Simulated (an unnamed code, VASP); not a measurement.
# Cross-check of Mg3Rh (P6_3cm) between VASP and the unnamed code, part 2 of 2

Wanted: the spread between two codes on one cell, functional and k mesh. The cell is taken from a series of runs on this material, whose earlier steps may have relaxed, scaled, displaced or heated it; both programs get it as it stands.

VASP 6.6.1 and the unnamed code.

So far: Set-up; the unnamed code: relaxation of cell and atoms, PBEsol.

### 3. VASP: relaxation of cell and atoms, PBEsol

Level of this step: PBEsol; plane waves and PAW (Mg, Rh_pv) (VASP).

The same cell, functional, mesh and smearing now go to VASP, with its own data sets.

Lines of VASP's logs that name or quote its potential files are left out.

Input file INCAR:

```
SYSTEM = Mg3Rh
PREC = Accurate
ENCUT = 600
EDIFF = 1E-07
NELM = 120
ISMEAR = -1
SIGMA = 0.05
LREAL = .FALSE.
ALGO = Normal
GGA = PS
NBANDS = 87
LASPH = .TRUE.
LORBIT = 11
LWAVE = .FALSE.
LCHARG = .FALSE.
ISIF = 3
IBRION = 2
NSW = 80
EDIFFG = -0.005
GGA_COMPAT = .FALSE.
NELMIN = 4
KPAR = 4
```

Input file POSCAR:

```
Mg3Rh
1.0
    7.8832860000      0.0000000000      0.0000000000
   -3.9416430000      6.8271260000      0.0000000000
    0.0000000000      0.0000000000      8.2071130000
Mg Rh
18 6
Direct
    0.9999999343      0.9999998686      0.3154196548
    0.9999999343      0.9999998686      0.8154196548
    0.3333332676      0.6666665353      0.2028827006
    0.6666666010      0.3333332019      0.7028827006
    0.3333332676      0.6666665353      0.7028827006
    0.6666666010      0.3333332019      0.2028827006
    0.2833148873      0.2833148216      0.5773053508
    0.9999999343      0.2833148216      0.0773053509
    0.2833148873      0.9999998686      0.0773053509
    0.7166849813      0.9999998686      0.5773053508
    0.9999999343      0.7166849156      0.5773053508
    0.7166849813      0.7166849156      0.0773053509
    0.6248302234      0.6248301577      0.4194539237
    0.9999999343      0.6248301577      0.9194539236
    0.6248302234      0.9999998686      0.9194539236
    0.3751696452      0.9999998686      0.4194539237
    0.9999999343      0.3751695795      0.4194539237
    0.3751696452      0.3751695795      0.9194539236
    0.3274323420      0.3274322763      0.2476782945
    0.9999999343      0.3274322763      0.7476782944
    0.3274323420      0.9999998686      0.7476782944
    0.6725675266      0.9999998686      0.2476782945
    0.9999999343      0.6725674609      0.2476782945
    0.6725675266      0.6725674609      0.7476782944
```

Input file KPOINTS:

```
Automatic mesh
0
Gamma
6 6 5
0 0 0
```

PAW data sets: Mg and Rh_pv (PBE family, release 64).

The run is started by

```
$ mpirun -np 4 vasp_std
```

Numbers of over 12 decimals in the logs are rounded to 6 here.

The log of the run:

```text
[banner, memory and clock lines left out]
running    4 mpi-ranks, on    1 nodes
 distrk:  each k-point on    1 cores,    4 groups
 distr:  one band on    1 cores,    1 groups

 POSCAR found type information on POSCAR MgRh
 POSCAR found :  2 types and      24 ions
|                                                                             |
|               ----> ADVICE to this user running VASP <----                  |
|                                                                             |
|     You have a (more or less) 'large supercell' and for larger cells it     |
|     might be more efficient to use real-space projection operators.         |
|     Therefore, try LREAL= Auto in the INCAR file.                           |
|     Mind: For very accurate calculation, you might also keep the            |
|     reciprocal projection scheme (i.e. LREAL=.FALSE.).                      |
|                                                                             |

|                                                                             |
|               ----> ADVICE to this user running VASP <----                  |
|                                                                             |
|     You enforced a specific xc type in the INCAR file but a different       |
|     [... a line on the potential file left out ...]
|     I HOPE YOU KNOW WHAT YOU ARE DOING!                                     |
|                                                                             |

 LDA part: xc-table for (Slater+PW92), standard interpolation
 POSCAR, INCAR and KPOINTS ok, starting setup
 FFT: planning ... GRIDC
 FFT: planning ... GRID_SOFT
 FFT: planning ... GRID
 WAVECAR not read
 entering main loop
       N       E                     dE             d eps       ncg     rms          rms(c)
DAV:   1     0.912389005993E+03    0.91239E+03   -0.68762E+04  4422   0.144E+03
DAV:   2    -0.391533244919E+02   -0.95154E+03   -0.89109E+03  4083   0.332E+02
DAV:   3    -0.884432273208E+02   -0.49290E+02   -0.46162E+02  4358   0.657E+01
DAV:   4    -0.896855886909E+02   -0.12424E+01   -0.12288E+01  4188   0.891E+00
DAV:   5    -0.897043264925E+02   -0.18738E-01   -0.18732E-01  4260   0.111E+00    0.987E+00
DAV:   6    -0.879509343336E+02    0.17534E+01   -0.11365E+00  3996   0.331E+00    0.620E+00
DAV:   7    -0.874326726136E+02    0.51826E+00   -0.27154E+00  4060   0.759E+00    0.312E+00
DAV:   8    -0.872191433527E+02    0.21353E+00   -0.54079E-01  4069   0.299E+00    0.851E-01
DAV:   9    -0.872144487813E+02    0.46946E-02   -0.29311E-02  3997   0.506E-01    0.220E-01
DAV:  10    -0.872139119631E+02    0.53682E-03   -0.10638E-03  4452   0.114E-01    0.577E-02
DAV:  11    -0.872138861136E+02    0.25849E-04   -0.15780E-04  4165   0.541E-02    0.185E-02
DAV:  12    -0.872138789017E+02    0.72119E-05   -0.17972E-05  4076   0.192E-02    0.337E-03
DAV:  13    -0.872138783931E+02    0.50859E-06   -0.93968E-07  3734   0.316E-03    0.855E-04
DAV:  14    -0.872138783099E+02    0.83195E-07   -0.66921E-08  2284   0.102E-03
   1 F= -.87213878E+02 E0= -.87181418E+02  d E =-.872139E+02
[...]
2 F= -.87219501E+02 E0= -.87187587E+02  d E =-.562254E-02
[...]
3 F= -.87219503E+02 E0= -.87187598E+02  d E =-.562435E-02
[...]
4 F= -.87220481E+02 E0= -.87188682E+02  d E =-.978410E-03
[...]
5 F= -.87220686E+02 E0= -.87188951E+02  d E =-.118343E-02
[...]
6 F= -.87220700E+02 E0= -.87188955E+02  d E =-.119726E-02
[...]
7 F= -.87220835E+02 E0= -.87189080E+02  d E =-.134763E-03
 ZBRENT: can't locate minimum, use default step
 trial-energy change:   -0.000135  1 .order   -0.000136   -0.000153   -0.000119
 step:   4.6347(harm=  5.1921)  dis= 0.00331  next Energy=   -87.221043 (dE=-0.343E-03)
 bond charge predicted
       N       E                     dE             d eps       ncg     rms          rms(c)
DAV:   1    -0.872210589049E+02   -0.22425E-03   -0.12258E-02  3654   0.703E-01    0.600E-02
DAV:   2    -0.872210670577E+02   -0.81528E-05   -0.10531E-03  4093   0.173E-01    0.380E-02
DAV:   3    -0.872210452623E+02    0.21795E-04   -0.82807E-05  4095   0.417E-02    0.205E-02
DAV:   4    -0.872210341261E+02    0.11136E-04   -0.29677E-05  4079   0.222E-02    0.347E-03
DAV:   5    -0.872210343245E+02   -0.19849E-06   -0.22707E-06  4112   0.572E-03    0.188E-03
DAV:   6    -0.872210343432E+02   -0.18692E-07   -0.76906E-08  2233   0.116E-03
   8 F= -.87221034E+02 E0= -.87189249E+02  d E =-.334422E-03
 curvature:  -2.77 expect dE=-0.563E-04 dE for cont linesearch -0.398E-05
 trial: gam= 0.04629 g(F)=  0.665E-05 g(S)=  0.137E-04 ort = 0.144E-04 (trialstep = 0.185E+01)
 search vector abs. value=  0.220E-04
 reached required accuracy - stopping structural energy minimisation
```

Hardware: 4 MPI ranks of Intel Xeon Platinum 8259CL at 2.50GHz (Skylake/Cascade Lake), shared host.

OUTCAR, selected parts (step 3):

```text
ion  position               nearest neighbor table
   1  1.000  1.000  0.315-  22 2.64  19 2.64  23 2.64   9 2.97  12 2.97   8 2.97  16 3.08  13 3.08
                            17 3.08  10 3.10  11 3.10   7 3.10
   2  1.000  1.000  0.815-  21 2.64  20 2.64  24 2.64  10 2.97  11 2.97   7 2.97  15 3.08  14 3.08
                            18 3.08   9 3.10   8 3.10  12 3.10
   3  0.333  0.667  0.203-  23 2.68  22 2.68  19 2.68  12 3.03   9 3.03   8 3.03  13 3.05  17 3.05
                            16 3.05  14 3.40  18 3.40  15 3.40
   4  0.667  0.333  0.703-  20 2.68  21 2.68  24 2.68   7 3.03  10 3.03  11 3.03  18 3.05  14 3.05
                            15 3.05  17 3.40  13 3.40  16 3.40
   5  0.333  0.667  0.703-  24 2.68  21 2.68  20 2.68  11 3.03  10 3.03   7 3.03  14 3.05  18 3.05
                            15 3.05  13 3.40  17 3.40  16 3.40
   6  0.667  0.333  0.203-  19 2.68  22 2.68  23 2.68   8 3.03   9 3.03  12 3.03  17 3.05  13 3.05
                            16 3.05  18 3.40  14 3.40  15 3.40
   7  0.283  0.283  0.577-  19 2.73  20 2.80  21 2.80  18 2.90   2 2.97  17 2.97  16 2.97  13 2.99
                             4 3.03   5 3.03   1 3.10  24 3.37
   8  1.000  0.283  0.077-  20 2.73  19 2.80  22 2.80  17 2.90   1 2.97  18 2.97  15 2.97  14 2.99
                             6 3.03   3 3.03   2 3.10  23 3.37
   9  0.283  1.000  0.077-  21 2.73  19 2.80  23 2.80  16 2.90   1 2.97  14 2.97  18 2.97  15 2.99
                             3 3.03   6 3.03   2 3.10  22 3.37
  10  0.717  1.000  0.577-  22 2.73  20 2.80  24 2.80  15 2.90   2 2.97  13 2.97  17 2.97  16 2.99
                             4 3.03   5 3.03   1 3.10  21 3.37
  11  1.000  0.717  0.577-  23 2.73  24 2.80  21 2.80  14 2.90   2 2.97  13 2.97  16 2.97  17 2.99
                             5 3.03   4 3.03   1 3.10  20 3.37
  12  0.717  0.717  0.077-  24 2.73  23 2.80  22 2.80  13 2.90   1 2.97  14 2.97  15 2.97  18 2.99
                             3 3.03   6 3.03   2 3.10  19 3.37
  13  0.625  0.625  0.419-  24 2.72  19 2.74  12 2.90  11 2.97  10 2.97   7 2.99   3 3.05   6 3.05
                             1 3.08  23 3.12  22 3.12   5 3.40   4 3.40
  14  1.000  0.625  0.919-  23 2.72  20 2.74  11 2.90  12 2.97   9 2.97   8 2.99   5 3.05   4 3.05
                             2 3.08  24 3.12  21 3.12   3 3.40   6 3.40
  15  0.625  1.000  0.919-  22 2.72  21 2.74  10 2.90   8 2.97  12 2.97   9 2.99   4 3.05   5 3.05
                             2 3.08  20 3.12  24 3.12   6 3.40   3 3.40
  16  0.375  1.000  0.419-  21 2.72  22 2.74   9 2.90   7 2.97  11 2.97  10 2.99   3 3.05   6 3.05
                             1 3.08  19 3.12  23 3.12   5 3.40   4 3.40
  17  1.000  0.375  0.419-  20 2.72  23 2.74   8 2.90   7 2.97  10 2.97  11 2.99   6 3.05   3 3.05
                             1 3.08  19 3.12  22 3.12   4 3.40   5 3.40
  18  0.375  0.375  0.919-  19 2.72  24 2.74   7 2.90   8 2.97   9 2.97  12 2.99   4 3.05   5 3.05
                             2 3.08  20 3.12  21 3.12   6 3.40   3 3.40
  19  0.327  0.327  0.248-   1 2.64   6 2.68   3 2.68  18 2.72   7 2.73  13 2.74   8 2.80   9 2.80
                            17 3.12  16 3.12  12 3.37
  20  1.000  0.327  0.748-   2 2.64   4 2.68   5 2.68  17 2.72   8 2.73  14 2.74   7 2.80  10 2.80
                            18 3.12  15 3.12  11 3.37
  21  0.327  1.000  0.748-   2 2.64   5 2.68   4 2.68  16 2.72   9 2.73  15 2.74   7 2.80  11 2.80
                            14 3.12  18 3.12  10 3.37
  22  0.673  1.000  0.248-   1 2.64   6 2.68   3 2.68  15 2.72  10 2.73  16 2.74   8 2.80  12 2.80
                            13 3.12  17 3.12   9 3.37
  23  1.000  0.673  0.248-   1 2.64   3 2.68   6 2.68  14 2.72  11 2.73  17 2.74  12 2.80   9 2.80
                            13 3.12  16 3.12   8 3.37
  24  0.673  0.673  0.748-   2 2.64   5 2.68   4 2.68  13 2.72  12 2.73  18 2.74  11 2.80  10 2.80
                            14 3.12  15 3.12   7 3.37

  LATTYP: Found a hexagonal cell.
 ALAT       =     7.8832860000
 C/A-ratio  =     1.0410776674

 Subroutine GETGRP returns: Found 12 space group operations
 (whereof  6 operations were pure point group operations)

The static configuration has the point symmetry C_3v.
 The point group associated with its full space group is C_6v.

 Found     21 irreducible k-points:

   k-points           NKPTS =     21   k-points in BZ     NKDIM =     21   number of bands    NBANDS=     87

   dimension x,y,z NGX =    64 NGY =   64 NGZ =   70
   dimension x,y,z NGXF=   128 NGYF=  128 NGZF=  140

   ENCUT  =  600.0 eV  44.10 Ry    6.64 a.u.  15.74 15.74 16.39*2*pi/ulx,y,z

   NELECT =     126.0000    total number of electrons

 k-points in reciprocal lattice and weights: Automatic mesh
   0.00000000  0.00000000  0.00000000       0.006
   0.16666667  0.00000000  0.00000000       0.033
   0.33333333  0.00000000  0.00000000       0.033
   0.50000000 -0.00000000  0.00000000       0.017
   0.16666667  0.16666667  0.00000000       0.033
   0.33333333  0.16666667  0.00000000       0.067
   0.33333333  0.33333333  0.00000000       0.011
   0.00000000  0.00000000  0.20000000       0.011
   0.16666667  0.00000000  0.20000000       0.067
[...]
0.33333333  0.16666667  0.40000000       0.133
   0.33333333  0.33333333  0.40000000       0.022

 average (electrostatic) potential at core
       1 -36.2119       2 -36.2119       3 -36.3180       4 -36.3180       5 -36.3180
       6 -36.3180       7 -36.3771       8 -36.3771       9 -36.3771      10 -36.3771
      11 -36.3771      12 -36.3771      13 -36.4375      14 -36.4375      15 -36.4375
      16 -36.4375      17 -36.4375      18 -36.4375      19 -76.8780      20 -76.8780
      21 -76.8780      22 -76.8780      23 -76.8780      24 -76.8780

 E-fermi :   4.3995

 k-point     1 :       0.0000    0.0000    0.0000
  band No.  band energies     occupation
    ...
     63       4.1137      1.99344
     64       4.1462      1.98748
     65       4.1462      1.98748
     66       4.2706      1.85900
     67       4.2706      1.85900
     68       5.2227      0.00000
     69       5.3815      0.00000
     70       6.0717      0.00000
     71       6.7189      0.00000
     72       6.7189      0.00000
    ...

 k-point     2 :       0.1667    0.0000    0.0000
  band No.  band energies     occupation
    ...
     60       3.6969      2.00000
     61       3.7168      2.00000
     62       3.7595      1.99999
     63       4.0113      1.99915
     64       4.4476      0.55337
     65       4.5779      0.05494
     66       4.7112      0.00392
     67       4.7161      0.00356
     68       5.4127      0.00000
     69       5.6300      0.00000
    ...

 k-point     3 :       0.3333    0.0000    0.0000
  band No.  band energies     occupation
    ...
     58       3.2348      2.00000
     59       3.3376      2.00000
     60       3.3467      2.00000
     61       3.4937      2.00000
     62       3.9679      1.99964
     63       4.5079      0.20560
     64       4.6105      0.02901
     65       4.8700      0.00016
     66       5.1131      0.00000
     67       5.2855      0.00000
    ...

  Total       -0.0482357     -0.0482357     -0.0463985      0.0000000      0.0000000     -0.0000000
  in kB       -0.1759402     -0.1759402     -0.1692391      0.0000000      0.0000000     -0.0000000
  external PRESSURE =      -0.1737065 kB  Pullay stress =       0.0000000 kB

  energy-cutoff  :      600.00
  volume of cell :      439.25
      direct lattice vectors                 reciprocal lattice vectors
     7.853872503  0.000000000  0.000000000     0.127325724  0.073511540 -0.000000000
    -3.926936252  6.801653164 -0.000000000     0.000000000  0.147023080  0.000000000
     0.000000000  0.000000000  8.222721696     0.000000000  0.000000000  0.121614234

 POSITION                                       TOTAL-FORCE (eV/Angst)
 -----------------------------------------------------------------------------------
      3.92694      6.80165      2.60089         0.000000      0.000000     -0.000328
      3.92694      6.80165      6.71225         0.000000      0.000000     -0.000328
     -0.00000      4.53443      1.66363         0.000000      0.000000     -0.001506
      3.92694      2.26722      5.77499         0.000000      0.000000     -0.001506
     -0.00000      4.53443      5.77499         0.000000      0.000000     -0.001506
      3.92694      2.26722      1.66363         0.000000      0.000000     -0.001506
      1.11495      1.93115      4.74679         0.002008      0.003478     -0.000583
      6.73892      1.93115      0.63542        -0.002008      0.003478     -0.000583
     -1.69704      6.80165      0.63542         0.004016      0.000000     -0.000583
      1.69704      6.80165      4.74679        -0.004016      0.000000     -0.000583
      5.04189      4.87050      4.74679         0.002008     -0.003478     -0.000583
      2.81199      4.87050      0.63542        -0.002008     -0.003478     -0.000583
      2.45665      4.25504      3.44943         0.000371      0.000642      0.001516
      5.39722      4.25504      7.56079        -0.000371      0.000642      0.001516
      0.98636      6.80165      7.56079         0.000741      0.000000      0.001516
     -0.98636      6.80165      3.44943        -0.000741      0.000000      0.001516
      6.38358      2.54661      3.44943         0.000371     -0.000642      0.001516
      1.47029      2.54661      7.56079        -0.000371     -0.000642      0.001516
      1.28535      2.22628      2.03710         0.000722      0.001251      0.000180
      6.56853      2.22628      6.14846        -0.000722      0.001251      0.000180
     -1.35624      6.80165      6.14846         0.001444      0.000000      0.000180
      1.35624      6.80165      2.03710        -0.001444      0.000000      0.000180
      5.21228      4.57537      2.03710         0.000722     -0.001251      0.000180
      2.64159      4.57537      6.14846        -0.000722     -0.001251      0.000180
 -----------------------------------------------------------------------------------
    total drift:                                0.000123      0.006767     -0.001179

  FREE ENERGIE OF THE ION-ELECTRON SYSTEM (eV)
  ---------------------------------------------------
  free  energy   TOTEN  =       -87.2210343432 eV

  energy  without entropy=      -87.1574632839  energy(sigma->0) =      -87.18924881

 reached required accuracy - stopping structural energy minimisation

 total charge
# of ion       s       p       d       tot
------------------------------------------
    1        0.229   0.160   0.031   0.420
    2        0.229   0.160   0.031   0.420
    3        0.224   0.145   0.027   0.396
    4        0.224   0.145   0.027   0.396
    5        0.224   0.145   0.027   0.396
    6        0.224   0.145   0.027   0.396
    7        0.214   0.152   0.024   0.391
    8        0.214   0.152   0.024   0.391
    9        0.214   0.152   0.024   0.391
   10        0.214   0.152   0.024   0.391
   11        0.214   0.152   0.024   0.391
   12        0.214   0.152   0.024   0.391
   13        0.209   0.146   0.023   0.378
   14        0.209   0.146   0.023   0.378
   15        0.209   0.146   0.023   0.378
   16        0.209   0.146   0.023   0.378
   17        0.209   0.146   0.023   0.378
   18        0.209   0.146   0.023   0.378
   19        0.411   6.149   7.347  13.908
   20        0.411   6.149   7.347  13.908
   21        0.411   6.149   7.347  13.908
   22        0.411   6.149   7.347  13.908
   23        0.411   6.149   7.347  13.908
   24        0.411   6.149   7.347  13.908
--------------------------------------------------
tot          6.359  39.588  44.534  90.481

[... 3 further parts left out ...]
```

CONTCAR:

```
Mg3Rh
   1.00000000000000
     7.8538725030250260    0.0000000000000000    0.0000000000000000
    -3.9269362515125130    6.8016531637481954   -0.0000000000000000
     0.0000000000000000    0.0000000000000000    8.2227216962385441
  Mg              Rh
    18     6
Direct
     0.9999999342999999    0.9999998685999998    0.3163056357408520
     0.9999999342999999    0.9999998685999998    0.8163056357408519
     0.3333332675999969    0.6666665353000027    0.2023206860975738
     0.6666666010000029    0.3333332018999968    0.7023206860975736
     0.3333332675999969    0.6666665353000027    0.7023206860975736
     0.6666666010000029    0.3333332018999968    0.2023206860975738
     0.2839233774652228    0.2839233117652241    0.5772767020446430
     0.9999999343000012    0.2839233117652241    0.0772767021446376
     0.2839233774652216    0.9999998685999998    0.0772767021446376
     0.7160764911347782    0.9999998685999998    0.5772767020446430
     0.9999999342999986    0.7160764254347756    0.5772767020446430
     0.7160764911347767    0.7160764254347756    0.0772767021446376
     0.6255889267112111    0.6255888610112198    0.4194993826984924
     0.9999999343000017    0.6255888610112198    0.9194993825984975
     0.6255889267112095    0.9999998685999998    0.9194993825984975
     0.3744109418887904    0.9999998685999998    0.4194993826984924
     0.9999999342999981    0.3744108761887869    0.4194993826984924
     0.3744109418887887    0.3744108761887869    0.9194993825984975
     0.3273152901983333    0.3273152244983322    0.2477408336115314
     0.9999999342999991    0.3273152244983322    0.7477408335115366
     0.3273152901983342    0.9999998685999998    0.7477408335115366
     0.6726845784016656    0.9999998685999998    0.2477408336115314
     0.9999999343000007    0.6726845127016674    0.2477408336115314
     0.6726845784016666    0.6726845127016674    0.7477408335115366
```

The run keeps the 12 symmetry operations of its start, so it cannot find a distortion of lower symmetry.

### 4. Comparison

Known differences besides the potentials themselves: the data sets hold 282 valence electrons in the unnamed code (on its default PAW (the set named soft_2) files) and 126 in VASP; the cutoff is 420 eV in the unnamed code and 600 eV in VASP; the unnamed code makes its cores anew for this functional, VASP keeps those of its PBE data sets; the unnamed code adds a Pulay correction to the stress that steers its cell, VASP none. Total energies have different zeros and are not compared.

Both answers:

```
                                         quantity  unnamed   VASP  difference
                                      volume (Å³)  439.25  439.25     +0.00 %
edge a after relaxation, in the typed setting (Å)   7.855   7.854     +0.02 %
edge c after relaxation, in the typed setting (Å)   8.220   8.223     -0.03 %
```

### 5. What came out

```json
{"difference in edge c after relaxation, in the typed setting (relaxation of cell and atoms, PBEsol)": "-0.034 %"}
```

What this shows: The difference in edge c after relaxation, in the typed setting is -0.034 % (relaxation of cell and atoms, PBEsol), within the 1.2 % picked in this series as the mark of a large difference, as far as the stopping tolerances let one tell. The data sets hold unlike numbers of valence electrons (282 in the unnamed code and 126 in VASP), so part of the differences may come from the potentials. Such differences can come from data sets, numerical settings and the points named under the comparisons, not from the functional's error against experiment.

[Lines on the potential files, build, host, timing and source positions are cut from VASP's logs without a mark.]

[Logs are printed without paths, hosts, clocks, repeated set-up lines and the standing remarks that a program may print on its own settings, such as how far it seeks lower states.]

[Hosts, paths, dates, database ids (printed as entryN), source tags and the programs' standing remarks are cut or masked in the printed files.]

[VASP runs that did not converge can be left out without a line of their own.]
